How thick is one monolayer of CoSi₂ on Si(111)? Anyone who converts a deposited coverage into a film thickness needs this number. The question here is whether a short calculation on the bulk crystal can supply it, and with which functional.

The measurement comes from "Growth, Electronic Structure and Superconductivity of Ultrathin Epitaxial CoSi2 Films" (2021, arXiv:2101.08437). A monolayer is one Si–Co–Si trilayer, and its repeat along the film normal is the spacing of the (111) planes. A specular X-ray scan reads that spacing directly. The film was 100 monolayers thick, about 31 nm. The paper states neither an error for the spacing nor the temperature of the scan.

quantity, as the paper describes it                                                        measured  unit  conditions  method                                               source
interlayer distance: (111) monolayer spacing (Si-Co-Si trilayer repeat) along film normal  3.088     Å     –           synchrotron X-ray scattering, specular (0,0,L) scan  this paper

The paper sets this beside a bulk value of 3.092 Å and ascribes the slightly smaller spacing of the film to strain.

The calculations treat the ideal, unstrained bulk crystal with static nuclei, in VASP. In the cubic fluorite-type structure symmetry fixes every atom, so the lattice constant a is the only quantity to relax, and the spacing is a/√3. Bond lengths scale with a and add no independent test.

Total-energy density functional theory suits such a quantity, and the levels were chosen to show how far the answer depends on the functional. LDA is expected to bind too tightly. PBE is the common starting point and often gives lattices that are somewhat too long. PBEsol was built to correct that in solids, and r2SCAN adds the kinetic-energy density, generally at a higher price. PBE+D3(BJ) shows what a pairwise dispersion term does in a metal, and a PBE run with a coarse mesh and low cutoff probes the numerical settings. Relaxations with AM05 and RPBE were planned too but did not finish in time. No Hubbard term was added; the paper itself concludes, from the match between photoemission and its PBE slab bands, that correlation in the Co 3d states is probably weak.

The first r2SCAN relaxation shows the set-up in full. ISIF = 3 frees cell and atoms together, METAGGA selects the functional, and the 12×12×12 mesh with Methfessel–Paxton smearing serves the metallic Fermi surface.

Input file:

    === INCAR ===
      PREC = Accurate
      ENCUT = 600
      EDIFF = 1E-6
      ISMEAR = 1
      SIGMA = 0.1
      LREAL = False
      LASPH = True
      NELM = 80
      ALGO = Normal
      ISIF = 3
      LWAVE = False
      LCHARG = False
      METAGGA = R2SCAN
      LMIXTAU = True
      IBRION = 2
      NSW = 90
      EDIFFG = -0.01
    === KPOINTS ===
    Automatic mesh
    0
    Gamma
      12 12 12
    === POSCAR ===
    CoSi2
    1.0
        0.0000000000      2.6780000000      2.6780000000
        2.6780000000      0.0000000000      2.6780000000
        2.6780000000      2.6780000000      0.0000000000
    Co Si
    1 2
    Direct
        0.0000000000      0.0000000000      0.0000000000
        0.2500000000      0.2500000000      0.2500000000
        0.7500000000      0.7500000000      0.7500000000
    === PAW datasets ===
    Co Si (PBE set)

Launched with:

    mpirun -np 1 vasp_std > vasp.out

Output ([...] marks what is left out):

    --- OSZICAR ---
       1 F= -.31995840E+02 E0= -.31995637E+02  d E =-.319958E+02
       2 F= -.31989734E+02 E0= -.31989535E+02  d E =0.610625E-02
       3 F= -.32008887E+02 E0= -.32008680E+02  d E =-.130470E-01
    --- OUTCAR ---
     Subroutine INISYM returns: Found 48 space group operations
     Found     72 irreducible k-points:
    [...]
      in kB       -0.2679176     -0.2679176     -0.2679176      0.0000000      0.0000000      0.0000000
      external PRESSURE =      -0.2679176 kB  Pullay stress =       0.0000000 kB
    [...]
     VOLUME and BASIS-vectors are now :
      energy-cutoff  :      600.00
      volume of cell :       37.51
          direct lattice vectors                 reciprocal lattice vectors
        -0.000000000  2.656798896  2.656798896    -0.188196405  0.188196405  0.188196405
         2.656798896 -0.000000000  2.656798896     0.188196405 -0.188196405  0.188196405
         2.656798896  2.656798896  0.000000000     0.188196405  0.188196405 -0.188196405
    [...]
     POSITION                                       TOTAL-FORCE (eV/Angst)
          0.00000      0.00000      0.00000        -0.000000     -0.000000     -0.000000
          1.32840      1.32840      1.32840         0.000000      0.000000     -0.000000
          3.98520      3.98520      3.98520        -0.000000     -0.000000      0.000000
    [...]
      FREE ENERGIE OF THE ION-ELECTRON SYSTEM (eV)
      free  energy   TOTEN  =       -32.0088874793 eV
      energy  without entropy=      -32.0082654709  energy(sigma->0) =      -32.00868014
    [...]
     reached required accuracy - stopping structural energy minimisation
    [...]

It took 5.5 min of wall time (5.4 min of CPU time) on 1 MPI rank of AMD EPYC 9R45 (Zen 5), shared host; peak memory 0.18 GiB.

The result is read from the last lattice vectors: the repeated entry, 2.6568 Å, is a/2. Doubled and divided by √3, it gives 3.068 Å. A second relaxation, with the plane-wave basis rebuilt for the new cell, follows at each level. For PBEsol this second stage looks as follows; GGA = PS names the functional, and the convergence limits are tighter.

The input, as changes against the previous one (- removed, + added):

    -INCAR: EDIFF = 1E-6
    -INCAR: EDIFFG = -0.01
    +INCAR: EDIFF = 1E-7
    +INCAR: EDIFFG = -0.005
    +INCAR: GGA = PS
    -INCAR: LMIXTAU = T
    -INCAR: METAGGA = R2SCAN
    -POSCAR: 0.00000 2.67800 2.67800
    -POSCAR: 2.67800 0.00000 2.67800
    -POSCAR: 2.67800 2.67800 0.00000
    +POSCAR: 0.00000 2.65603 2.65603
    +POSCAR: 2.65603 0.00000 2.65603
    +POSCAR: 2.65603 2.65603 -0.00000
    -POSCAR: 0.00000 0.00000 0.00000
    +POSCAR: 1.00000 0.00000 0.00000
    +PAW: [the cell comes from an earlier relaxation]

Launched with:

    mpirun -np 1 vasp_std > vasp.out

Printed output ([...] marks what is left out):

    --- OSZICAR ---
    N       E                     dE             d eps       ncg     rms          rms(c)
    [...]
    DAV:  13    -0.209831640620E+02    0.51755E-06   -0.24334E-06  2328   0.140E-02    0.443E-03
    DAV:  14    -0.209831640708E+02   -0.88012E-08   -0.47957E-07  2096   0.918E-03
       1 F= -.20983164E+02 E0= -.20983146E+02  d E =-.209832E+02
    --- OUTCAR ---
     Subroutine INISYM returns: Found 48 space group operations
     Found     72 irreducible k-points:
    [...]
      in kB        0.4209138      0.4209138      0.4209138      0.0000000     -0.0000000      0.0000000
      external PRESSURE =       0.4209138 kB  Pullay stress =       0.0000000 kB
    [...]
     VOLUME and BASIS-vectors are now :
      energy-cutoff  :      600.00
      volume of cell :       37.47
          direct lattice vectors                 reciprocal lattice vectors
         0.000000000  2.656030900  2.656030900    -0.188250822  0.188250822  0.188250822
         2.656030900  0.000000000  2.656030900     0.188250822 -0.188250822  0.188250822
         2.656030900  2.656030900  0.000000000     0.188250822  0.188250822 -0.188250822
    [...]
     POSITION                                       TOTAL-FORCE (eV/Angst)
          0.00000      0.00000      0.00000        -0.000000     -0.000000     -0.000000
          1.32802      1.32802      1.32802         0.000000      0.000000      0.000000
          3.98405      3.98405      3.98405        -0.000000     -0.000000     -0.000000
    [...]
      FREE ENERGIE OF THE ION-ELECTRON SYSTEM (eV)
      free  energy   TOTEN  =       -20.9831640708 eV
      energy  without entropy=      -20.9831102859  energy(sigma->0) =      -20.98314614
    [...]
     reached required accuracy - stopping structural energy minimisation
    [...]

The run used 18 s of wall time (18 s of CPU time) on 1 MPI rank of Intel Xeon 6975P-C (Granite Rapids), shared host; peak memory 0.19 GiB.

It stops after a single ionic step because the cell from the first stage already meets the criterion. The pressure left is 0.42 kbar, far too little to alter the spacing visibly in so stiff a solid. The coarse PBE run also stops after one step, but for a different reason.

The input, as changes against the previous one (- removed, + added):

    -INCAR: ENCUT = 600
    -INCAR: GGA = PS
    +INCAR: ENCUT = 300
    +INCAR: GGA = PE
    -KPOINTS: Gamma 12 12 12
    +KPOINTS: Gamma 6 6 6
    -POSCAR: 0.00000 2.65603 2.65603
    -POSCAR: 2.65603 0.00000 2.65603
    -POSCAR: 2.65603 2.65603 -0.00000
    +POSCAR: 0.00000 2.67800 2.67800
    +POSCAR: 2.67800 0.00000 2.67800
    +POSCAR: 2.67800 2.67800 0.00000
    -POSCAR: 1.00000 0.00000 0.00000
    +POSCAR: 0.00000 0.00000 0.00000

Launched with:

    mpirun -np 1 vasp_std > vasp.out

What it prints ([...] marks what is left out):

    --- OSZICAR ---
    N       E                     dE             d eps       ncg     rms          rms(c)
    [...]
    DAV:  14    -0.192772305069E+02   -0.24316E-06   -0.18793E-07   388   0.446E-03    0.253E-03
    DAV:  15    -0.192772306028E+02   -0.95956E-07   -0.70510E-08   268   0.540E-03
       1 F= -.19277231E+02 E0= -.19276399E+02  d E =-.192772E+02
    --- OUTCAR ---
     Subroutine INISYM returns: Found 48 space group operations
     Found     16 irreducible k-points:
       k-points           NKPTS =     16   k-points in BZ     NKDIM =     16   number of bands    NBANDS=     12
    [...]
      in kB        0.0831206      0.0831206      0.0831206     -0.0000000     -0.0000000      0.0000000
      external PRESSURE =       0.0831206 kB  Pullay stress =       0.0000000 kB
    [...]
     VOLUME and BASIS-vectors are now :
      energy-cutoff  :      300.00
      volume of cell :       38.41
          direct lattice vectors                 reciprocal lattice vectors
         0.000000000  2.678000000  2.678000000    -0.186706497  0.186706497  0.186706497
         2.678000000  0.000000000  2.678000000     0.186706497 -0.186706497  0.186706497
         2.678000000  2.678000000  0.000000000     0.186706497  0.186706497 -0.186706497
    [...]
     POSITION                                       TOTAL-FORCE (eV/Angst)
          0.00000      0.00000      0.00000        -0.000000     -0.000000     -0.000000
          1.33900      1.33900      1.33900         0.000000      0.000000      0.000000
          4.01700      4.01700      4.01700        -0.000000     -0.000000     -0.000000
    [...]
      FREE ENERGIE OF THE ION-ELECTRON SYSTEM (eV)
      free  energy   TOTEN  =       -19.2772306028 eV
      energy  without entropy=      -19.2747349727  energy(sigma->0) =      -19.27639873
    [...]
     reached required accuracy - stopping structural energy minimisation
    [...]

The run used 3.9 s of wall time (3.4 s of CPU time) on 1 MPI rank of Intel Xeon Platinum 8559C (Emerald Rapids), shared host; peak memory 0.12 GiB.

Its final lattice vectors are exactly those of the start structure, 2.678 Å. The stress there was small enough to end the relaxation before the cell had moved, and the same happened in the first stage. The number reported is therefore the start cell, which these settings accept. At 300 eV the stress also carries an error from the incomplete basis, so a small value may hide a cancellation. An energy–volume curve at these settings would show where their minimum really lies.

All levels ran on one MPI rank and needed less than ten minutes of CPU time each, both relaxations included. The processors differ too much for an order of cost.

quantity                 level                       computed  measured  computed − measured
(111) plane spacing (Å)  PBE, coarse k mesh, 300 eV  3.092     3.088     +0.004 (+0.1 %)
                         LDA                         3.046               −0.042 (−1.4 %)
                         PBE                         3.093               +0.005 (+0.2 %)
                         PBE+D3(BJ)                  3.061               −0.027 (−0.9 %)
                         PBEsol                      3.067               −0.021 (−0.7 %)
                         r2SCAN                      3.068               −0.020 (−0.7 %)

PBE comes within 0.2 % of the film. The coarse run looks marginally better, but for the reason just given that is no evidence in its favour. The other four levels are all too short: r2SCAN and PBEsol by 0.7 %, PBE+D3(BJ) by 0.9 % and LDA by 1.4 %.

Two effects separate the model from the sample, and they act in opposite directions. Zero-point and thermal motion lengthen a real lattice by roughly 0.1 to 0.5 % if the scan was made near room temperature. Strain, on the paper's account, has shortened the film's spacing, so an unstrained crystal should lie above 3.088 Å.

How far above is less certain than the paper's bulk value suggests. The start structure, an old database entry with a = 5.356 Å, gives the same 3.092 Å, and that entry is probably 0.1 to 0.3 % short because of an obsolete length unit. The paper's bulk value, given without a source, may share this origin, though that is a guess. There is a further hint: with silicon's lattice constant recalled as 5.43 Å, a cell of 5.356 Å implies a mismatch of 1.4 %, whereas the paper states less than 1.2 %. The usual bulk spacing, again recalled, is about 3.10 Å. The film would then be 0.3 to 0.4 % below bulk instead of 0.1 %.

For PBE these uncertainties are as large as the deviation itself. It lies 0.001 Å above the paper's bulk value and about 0.2 % below the recalled one, and no error of the functional can be resolved. Its usual tendency to overlong lattices does not show, perhaps because in 3d metals it tends to err less, or the other way.

For the four short levels the verdict is firmer. Even the largest thermal allowance leaves each of them below the film, and removing the strain widens the gap. The functionals, together with their PAW datasets, are then the likeliest cause. For LDA this is the familiar overbinding. The dispersion term shortens the PBE spacing by 0.032 Å, which is unwelcome where PBE needed no extra attraction; in theory, the mobile electrons of a metal should screen much of it. PBEsol and r2SCAN differ by only 0.001 Å and cannot be ranked.

The state of strain remains open. The paper speaks of a coherently strained interface when discussing films of a few monolayers, and does not say how far this holds at 100. A film stretched in its plane to match silicon throughout should, by elasticity, lose roughly 1 % of its spacing along the normal. The observed loss is much smaller, which suggests that most of this thick film has relaxed. Off-specular scans of the same film show film and silicon peaks along the same lines, at positions that the paper explains by a 60° rotation of the film, but it extracts no in-plane lattice constant from them that could settle the matter. A PBE cell held at silicon's in-plane lattice constant and relaxed only along the normal would give the coherent limit for comparison; the paper's main slab calculations use that in-plane constant, but no layer spacing from them is reported.
